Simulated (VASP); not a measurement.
# NaWO3 (P4/mmm) in VASP: a series of runs

Runs on NaWO3. Level: r2SCAN. Tasks: single point.

Program: VASP 6.6.1. These are calculated values, not measurements. Logs are shortened: lines on timing, memory, paths and dates and some standing lists are left out, and cuts for length are marked.

### Step 1. The cell of the first run

It takes space group P4/mmm (No. 123, tetragonal). The conventional cell has a = 3.850 Å, b = 3.850 Å, c = 3.773 Å, α = 90.00°, β = 90.00°, γ = 90.00°. Na (site symmetry 4/mmm) has 12 O at 2.70 to 2.72 Å and 8 W at 3.31 Å within 3.6 Å. W (site symmetry 4/mmm) has 6 O at 1.89 to 1.93 Å within 2.5 Å. O (site symmetry mmm) has 2 W at 1.93 Å and 4 Na at 2.70 Å and 8 O at 2.70 to 2.72 Å within 2.8 Å. O (site symmetry 4/mmm) has 2 W at 1.89 Å within 2.5 Å.

### Step 2. Single point, r2SCAN (strain -0.0200 x Voigt [0, 1, 0, 0, 0, 0])

Input file POSCAR:

```
NaWO3
1.0
    3.8500000000      0.0000000000      0.0000000000
    0.0000000000      3.7730000000      0.0000000000
    0.0000000000      0.0000000000      3.8500000000
Na W O
1 1 3
Direct
    0.0000000000      0.0000000000      0.0000000000
    0.5000000000      0.5000000000      0.5000000000
    0.5000000000      0.5000000000      0.0000000000
    0.0000000000      0.5000000000      0.5000000000
    0.5000000000      0.0000000000      0.5000000000
```

Input file INCAR.step1:

```
SYSTEM = NaWO3
PREC     = Accurate       ! precision mode
ENCUT    = 520            ! plane-wave cutoff, eV
ISMEAR   = 0              ! smearing method
SIGMA    = 0.15           ! smearing width, eV
LREAL    = .FALSE.        ! projectors in reciprocal space
LASPH    = .TRUE.         ! aspherical terms in the spheres
NELM     = 80             ! most SCF steps
NBANDS   = 28             ! bands
GGA      = PE             ! functional
ALGO     = Normal         ! electronic algorithm
EDIFF    = 1E-4           ! SCF threshold, eV
LWAVE    = .TRUE.         ! write WAVECAR
LCHARG   = .FALSE.        ! write CHGCAR
```

Input file INCAR.step2:

```
SYSTEM = NaWO3
PREC     = Accurate       ! precision mode
ENCUT    = 520            ! plane-wave cutoff, eV
EDIFF    = 1E-7           ! SCF threshold, eV
ISMEAR   = 0              ! smearing method
SIGMA    = 0.15           ! smearing width, eV
LREAL    = .FALSE.        ! projectors in reciprocal space
LASPH    = .TRUE.         ! aspherical terms in the spheres
NELM     = 80             ! most SCF steps
ALGO     = Normal         ! electronic algorithm
ISIF     = 2              ! what is computed and relaxed
LWAVE    = .FALSE.        ! write WAVECAR
LCHARG   = .TRUE.         ! write CHGCAR
METAGGA  = R2SCAN         ! meta-GGA
LMIXTAU  = .TRUE.       
LELF     = .TRUE.         ! ELF
LVHAR    = .TRUE.       
NBANDS   = 28             ! bands
ISTART   = 1
```

Input file KPOINTS:

```
Automatic mesh
0
G
  12 12 12
  0 0 0
```

Potentials or basis: VASP PAW PBE potentials, release 64 (Na_pv, W_sv, O).

Run with:

```
$ cat potpaw_PBE.64/Na_pv/POTCAR potpaw_PBE.64/W_sv/POTCAR potpaw_PBE.64/O/POTCAR > POTCAR
$ cp INCAR.step1 INCAR
$ mpirun -np 1 vasp_std > vasp.out
$ cp INCAR.step2 INCAR
$ mpirun -np 1 vasp_std > vasp.out
```

OUTCAR:

```text
SYSTEM = NaWO3
   PREC = Accurate
   ENCUT = 520
   EDIFF = 1E-7
   ISMEAR = 0
   LREAL = .FALSE.
   LASPH = .TRUE.
   NELM = 80
   ISIF = 2
   METAGGA = R2SCAN
   ISTART = 1

 ion  position               nearest neighbor table
   1  0.000  0.000  0.000-
   2  0.500  0.500  0.500-   5 1.89   5 1.89   3 1.93   3 1.93   4 1.93   4 1.93
   3  0.500  0.500  0.000-   2 1.93   2 1.93
   4  0.000  0.500  0.500-   2 1.93   2 1.93
   5  0.500  0.000  0.500-   2 1.89   2 1.89

  LATTYP: Found a simple tetragonal cell.
 ALAT       =     3.8500000000
 C/A-ratio  =     0.9800000000

  Lattice vectors:

 A1 = (  -3.8500000000,   0.0000000000,   0.0000000000)
 A2 = (   0.0000000000,   0.0000000000,   3.8500000000)
 A3 = (   0.0000000000,   3.7730000000,   0.0000000000)

Analysis of symmetry for initial positions (statically):
=====================================================================
 Subroutine PRICEL returns:
 Original cell was already a primitive cell.

 Routine SETGRP: Setting up the symmetry group for a
 simple tetragonal supercell.

 Subroutine GETGRP returns: Found 16 space group operations
 (whereof 16 operations were pure point group operations)
 out of a pool of 16 trial point group operations.

The static configuration has the point symmetry D_4h.

Analysis of symmetry for dynamics (positions and initial velocities):
=====================================================================
 Subroutine PRICEL returns:
 Original cell was already a primitive cell.

 Routine SETGRP: Setting up the symmetry group for a
 simple tetragonal supercell.

 Subroutine GETGRP returns: Found 16 space group operations
 (whereof 16 operations were pure point group operations)
 out of a pool of 16 trial point group operations.

The dynamic configuration has the point symmetry D_4h.

 Subroutine INISYM returns: Found 16 space group operations
 (whereof 16 operations are pure point group operations),
 and found     1 'primitive' translations

----------------------------------------------------------------------------------------

                                     Primitive cell

  volume of cell :      55.9253

  direct lattice vectors                    reciprocal lattice vectors
     3.850000000  0.000000000  0.000000000     0.259740260  0.000000000  0.000000000
     0.000000000  3.773000000  0.000000000     0.000000000  0.265041081  0.000000000
     0.000000000  0.000000000  3.850000000     0.000000000  0.000000000  0.259740260

  length of vectors
     3.850000000  3.773000000  3.850000000     0.259740260  0.265041081  0.259740260

  position of ions in fractional coordinates (direct lattice)
     0.000000000  0.000000000  0.000000000
     0.500000000  0.500000000  0.500000000
     0.500000000  0.500000000  0.000000000
     0.000000000  0.500000000  0.500000000
     0.500000000  0.000000000  0.500000000

  ion indices of the primitive-cell ions
   primitive index   ion index
                 1           1
                 2           2
                 3           3
                 4           4
                 5           5

----------------------------------------------------------------------------------------

 KPOINTS: Automatic mesh

Automatic generation of k-mesh.
 Grid dimensions read from file:
 generate k-points for:   12   12   12

 Generating k-lattice:

  Cartesian coordinates                     Fractional coordinates (reciprocal lattice)
     0.021645022  0.000000000  0.000000000     0.083333333  0.000000000  0.000000000
     0.000000000  0.022086757  0.000000000     0.000000000  0.083333333  0.000000000
     0.000000000  0.000000000  0.021645022     0.000000000  0.000000000  0.083333333

  Length of vectors
     0.021645022  0.022086757  0.021645022

  Shift w.r.t. Gamma in fractional coordinates (k-lattice)
     0.000000000  0.000000000  0.000000000

 Subroutine IBZKPT returns following result:
 ===========================================

 Found    196 irreducible k-points:

 Following reciprocal coordinates:
            Coordinates               Weight
  0.000000  0.000000  0.000000      1.000000
  0.083333  0.000000  0.000000      4.000000
  0.166667  0.000000  0.000000      4.000000
  0.250000  0.000000  0.000000      4.000000
  0.333333  0.000000  0.000000      4.000000
  0.416667  0.000000  0.000000      4.000000
[... 16 lines left out ...]
  0.083333  0.250000  0.000000      8.000000
  0.166667  0.250000  0.000000      8.000000
 [... further k-points ...]
   k-points           NKPTS =    196   k-points in BZ     NKDIM =    196   number of bands    NBANDS=     28
   number of dos      NEDOS =    301   number of ions     NIONS =      5
   total plane-waves  NPLWV =  25200
   dimension x,y,z NGX =    30 NGY =   28 NGZ =   30
   dimension x,y,z NGXF=    60 NGYF=   56 NGZF=   60
   ions per type =               1   1   3
   NGX,Y,Z   is equivalent  to a cutoff of  12.95, 12.34, 12.95 a.u.
   NGXF,Y,Z  is equivalent  to a cutoff of  25.91, 24.67, 25.91 a.u.
 SYSTEM =  NaWO3
   PREC   = accura    normal or accurate (medium, high low for compatibility)
   ISTART =      1    job   : 0-new  1-cont  2-samecut
   ICHARG =      0    charge: 1-file 2-atom 10-const
   ISPIN  =      1    spin polarized calculation?
   LNONCOLLINEAR =      F non collinear calculations
   LSORBIT =      F    spin-orbit coupling
   LASPH  =      T    aspherical Exc in radial PAW
   ENCUT  =  520.0 eV  38.22 Ry    6.18 a.u.   7.16  7.02  7.16*2*pi/ulx,y,z
   NELM   =     80;   NELMIN=  2; NELMDL=  0     # of ELM steps
   EDIFF  = 0.1E-06   stopping-criterion for ELM
   LREAL  =      F    real-space projection
   EDIFFG = 0.1E-05   stopping-criterion for IOM
   NSW    =      0    number of steps for IOM
   IBRION =     -1    ionic relax: 0-MD 1-quasi-New 2-CG
   NFREE  =      0    steps in history (QN), initial steepest desc. (CG)
   ISIF   =      2    stress and relaxation
   ISYM   =      2    0-nonsym 1-usesym 2-fastsym
   POTIM  = 0.5000    time-step for ionic-motion
   TEBEG  =    0.0;   TEEND  =   0.0 temperature during run
   PSTRESS=    0.0 pullay stress
   NELECT =      39.0000    total number of electrons
   NUPDOWN=      -1.0000    fix difference up-down
   EMIN   =  10.00;   EMAX   =-10.00  energy-range for DOS
   EFERMI =   0.00;   METHOD = LEGACY
   ISMEAR =     0;   SIGMA  =   0.15  broadening in eV -4-tet -1-fermi 0-gaus
   EFERMI_NEDOS =   21; number of points for ismear=-14 and -15
   IALGO  =     38    algorithm
   IMIX   =      4    mixing-type and parameters
     AMIX     =   0.40;   BMIX     =  1.00
     AMIX_MAG =   1.60;   BMIX_MAG =  1.00
  volume/ion in A,a.u.               =      11.19        75.48
  Fermi-wavevector in a.u.,A,eV,Ry     =   1.451756  2.743421 28.675575  2.107595
  Thomas-Fermi vector in A             =   2.569216
   LORBIT       =      0    0 simple, 1 ext, 2 COOP (PROOUT), +10 PAW based schemes
   METAGGA = R2SCAN    functional components
   LHFCALC =     F    Hartree Fock is set to
   AEXX    =    0.0000 exact exchange contribution
   IVDW    =     0    specifies the selected vdW correction
   LEPSILON=     F    determine dielectric tensor
   LRPA    =     F    only Hartree local field effects (RPA)
 non-spin polarized calculation
 Gauss-broadening in eV      SIGMA  =   0.15
  energy-cutoff  :      520.00
  volume of cell :       55.93
 maximum number of plane-waves:      1530
 NGX is ok and might be reduce to    30
   NGX = 15   NGY = 15   NGZ = 15

 number of electron      39.0000006 magnetization

 Free energy of the ion-electron system (eV)
  ---------------------------------------------------
  ext. energy  EPLUGINS =         0.00000000
  ---------------------------------------------------
  free energy    TOTEN  =       -84.11649266 eV

  energy without entropy =      -84.10738154  energy(sigma->0) =      -84.11193710

 E-fermi :   6.6404     XC(G=0): -11.7838

 val. band max:        6.6226140833   @ k =   0.3333   0.1667   0.1667
 cond. band min:       6.6425902709   @ k =   0.4167   0.1667   0.1667
 fundamental gap:      0.0199761875
 Fermi energy:         6.6404141997

 k-point     1 :       0.0000    0.0000    0.0000
  band No.  band energies     occupation
      1     -71.7923      2.00000
      2     -35.4658      2.00000
      3     -35.4067      2.00000
      4     -35.4067      2.00000
      5     -19.3355      2.00000
      6     -19.3355      2.00000
[... 20 lines left out ...]
     27      15.3717      0.00000
     28      18.9182      0.00000

 k-point     2 :       0.0833    0.0000    0.0000
  band No.  band energies     occupation
      1     -71.7922      2.00000
      2     -35.4655      2.00000
      3     -35.4129      2.00000
      4     -35.4065      2.00000
      5     -19.3386      2.00000
      6     -19.3354      2.00000
[... 20 lines left out ...]
     27      15.4512      0.00000
     28      18.7716      0.00000

 k-point     3 :       0.1667    0.0000    0.0000
  band No.  band energies     occupation
      1     -71.7921      2.00000
      2     -35.4648      2.00000
      3     -35.4298      2.00000
      4     -35.4058      2.00000
      5     -19.3471      2.00000
      6     -19.3351      2.00000
[... 20 lines left out ...]
     27      15.7893      0.00000
     28      18.7439      0.00000

 k-point     4 :       0.2500    0.0000    0.0000
  band No.  band energies     occupation
      1     -71.7919      2.00000
      2     -35.4639      2.00000
      3     -35.4527      2.00000
      4     -35.4048      2.00000
      5     -19.3586      2.00000
      6     -19.3347      2.00000
[... 578 lines left out ...]
     27      16.3983      0.00000
     28      19.1044      0.00000

 k-point    23 :       0.0833    0.2500    0.0000
  band No.  band energies     occupation
      1     -71.7917      2.00000
      2     -35.5251      2.00000
      3     -35.4104      2.00000
      4     -35.4039      2.00000
      5     -19.3526      2.00000
      6     -19.3363      2.00000
[... 20 lines left out ...]
     27      16.3530      0.00000
     28      18.7320      0.00000

 k-point    24 :       0.1667    0.2500    0.0000
  band No.  band energies     occupation
      1     -71.7916      2.00000
      2     -35.5244      2.00000
      3     -35.4272      2.00000
      4     -35.4032      2.00000
      5     -19.3518      2.00000
      6     -19.3408      2.00000
[... 20 lines left out ...]
     27      16.1840      0.00000
     28      18.5161      0.00000

 [... further k-points ...]

------------------------ aborting loop because EDIFF is reached ----------------------------------------

  FORCE on cell =-STRESS in cart. coord.  units (eV):
  Direction    XX          YY          ZZ          XY          YZ          ZX
  --------------------------------------------------------------------------------------
  -------------------------------------------------------------------------------------
  Total        3.0945410      6.8534163      3.0945410     -0.0000000      0.0000000      0.0000000
  in kB       88.6540453    196.3402929     88.6540453     -0.0000000      0.0000000      0.0000000
  external PRESSURE =     124.5494611 kB  Pullay stress =       0.0000000 kB

 VOLUME and BASIS-vectors are now :
 -----------------------------------------------------------------------------
  energy-cutoff  :      520.00
  volume of cell :       55.93
      direct lattice vectors                 reciprocal lattice vectors
     3.850000000  0.000000000  0.000000000     0.259740260  0.000000000  0.000000000
     0.000000000  3.773000000  0.000000000     0.000000000  0.265041081  0.000000000
     0.000000000  0.000000000  3.850000000     0.000000000  0.000000000  0.259740260

 POSITION                                       TOTAL-FORCE (eV/Angst)
 -----------------------------------------------------------------------------------
      0.00000      0.00000      0.00000         0.000000      0.000000      0.000000
      1.92500      1.88650      1.92500         0.000000      0.000000      0.000000
      1.92500      1.88650      0.00000         0.000000      0.000000      0.000000
      0.00000      1.88650      1.92500         0.000000      0.000000      0.000000
      1.92500      0.00000      1.92500         0.000000      0.000000      0.000000
 -----------------------------------------------------------------------------------
    total drift:                                0.000000      0.000000     -0.000000

  FREE ENERGIE OF THE ION-ELECTRON SYSTEM (eV)
  ---------------------------------------------------
  free  energy   TOTEN  =       -84.1164926626 eV

  energy  without entropy=      -84.1073815396  energy(sigma->0) =      -84.11193710
```

Run time: 9.2 min. Hardware: 1 thread of Intel Xeon 6975P-C (Granite Rapids), shared host; peak memory 0.38 GiB.

What came out:

- Free energy: -84.1165 eV
- Pressure: 12.5 GPa
- Band gap on the k mesh: zero (an odd number of electrons rules out a gap without spin polarisation)

Stress tensor (GPa, compression positive):
```
 8.87  0.00  0.00
 0.00 19.63  0.00
 0.00  0.00  8.87
```

Caveat: the cell differs from its parent crystal (strain -0.0200 x Voigt [0, 1, 0, 0, 0, 0]); the stress differs along the axes, from 9 to 20 GPa; the PAW data sets were made with another functional, which shifts forces and pressure a little; spin-orbit coupling is left out, which moves the levels of the heavy elements; an odd number of electrons without spin polarisation forces a metal; a magnetic or distorted state may lie lower.

### Step 3. Single point, r2SCAN (strain -0.0100 x Voigt [0, 1, 0, 0, 0, 0])

Changes to POSCAR since step 2:

```diff
@@ -3,3 +3,3 @@
     3.8500000000      0.0000000000      0.0000000000
-    0.0000000000      3.7730000000      0.0000000000
+    0.0000000000      3.8115000000      0.0000000000
     0.0000000000      0.0000000000      3.8500000000
```

Input file INCAR.step1:

```
  PREC = Accurate
  ENCUT = 520
  ISMEAR = 0
  SIGMA = 0.15
  LREAL = F
  LASPH = T
  NELM = 80
  NBANDS = 28
  GGA = PE
  ALGO = Normal
  EDIFF = 1E-4
  LWAVE = T
  LCHARG = F
```

Input file INCAR.step2:

```
  PREC = Accurate
  ENCUT = 520
  EDIFF = 1E-6
  ISMEAR = 0
  SIGMA = 0.15
  LREAL = F
  LASPH = T
  NELM = 80
  ALGO = Normal
  ISIF = 2
  LWAVE = F
  LCHARG = F
  METAGGA = R2SCAN
  LMIXTAU = T
  NBANDS = 28
  ISTART = 1
```

Input file KPOINTS:

```
Automatic mesh
0
Gamma
  12 12 12
```

Potentials or basis: VASP PAW PBE potentials, release 64 (Na_pv, W_sv, O).

Run with:

```
$ cat potpaw_PBE.64/Na_pv/POTCAR potpaw_PBE.64/W_sv/POTCAR potpaw_PBE.64/O/POTCAR > POTCAR
$ cp INCAR.step1 INCAR
$ mpirun -np 1 vasp_std > vasp.out
$ cp INCAR.step2 INCAR
$ mpirun -np 1 vasp_std > vasp.out
```

Wall time 6.8 min (1 thread of Intel Xeon 6975P-C (Granite Rapids), shared host); peak memory 0.37 GiB.

The run converged. Its results:

| Item | Value |
| --- | --- |
| Free energy | -84.1749 eV |
| Pressure | 9.5 GPa |
| Band gap on the k mesh | zero (an odd number of electrons rules out a gap without spin polarisation) |

Stress tensor (GPa, compression positive):
```
 7.80  0.00  0.00
 0.00 12.83  0.00
 0.00  0.00  7.80
```

Levels at points of the mesh, in eV from the Fermi level:
| k point | band 16 | band 17 | band 18 | band 19 | band 20 | band 21 | band 22 | band 23 |
| --- | --- | --- | --- | --- | --- | --- | --- | --- |
| (0.00, 0.00, 0.00) | -4.67 | -4.35 | -4.35 | -4.35 | -1.62 | -1.61 | -1.61 | 2.63 |
| (0.50, 0.00, 0.00) | -6.04 | -5.14 | -4.48 | -4.44 | -1.53 | 1.61 | 1.62 | 3.48 |
| (0.00, 0.50, 0.00) | -6.06 | -5.11 | -4.43 | -4.43 | -1.52 | 1.77 | 1.77 | 3.36 |
| (0.50, 0.50, 0.00) | -5.54 | -5.53 | -5.39 | -3.48 | 1.66 | 1.80 | 3.13 | 4.75 |
| (0.50, 0.00, 0.50) | -5.63 | -5.63 | -5.39 | -3.46 | 1.65 | 1.65 | 3.03 | 5.01 |
| (0.50, 0.50, 0.50) | -8.73 | -3.46 | -3.46 | -3.44 | 3.08 | 3.18 | 3.18 | 5.34 |

Caveat: the cell differs from its parent crystal (strain -0.0100 x Voigt [0, 1, 0, 0, 0, 0]); the stress differs along the axes, from 8 to 13 GPa; the PAW data sets were made with another functional, which shifts forces and pressure a little; spin-orbit coupling is left out, which moves the levels of the heavy elements; an odd number of electrons without spin polarisation forces a metal; a magnetic or distorted state may lie lower.
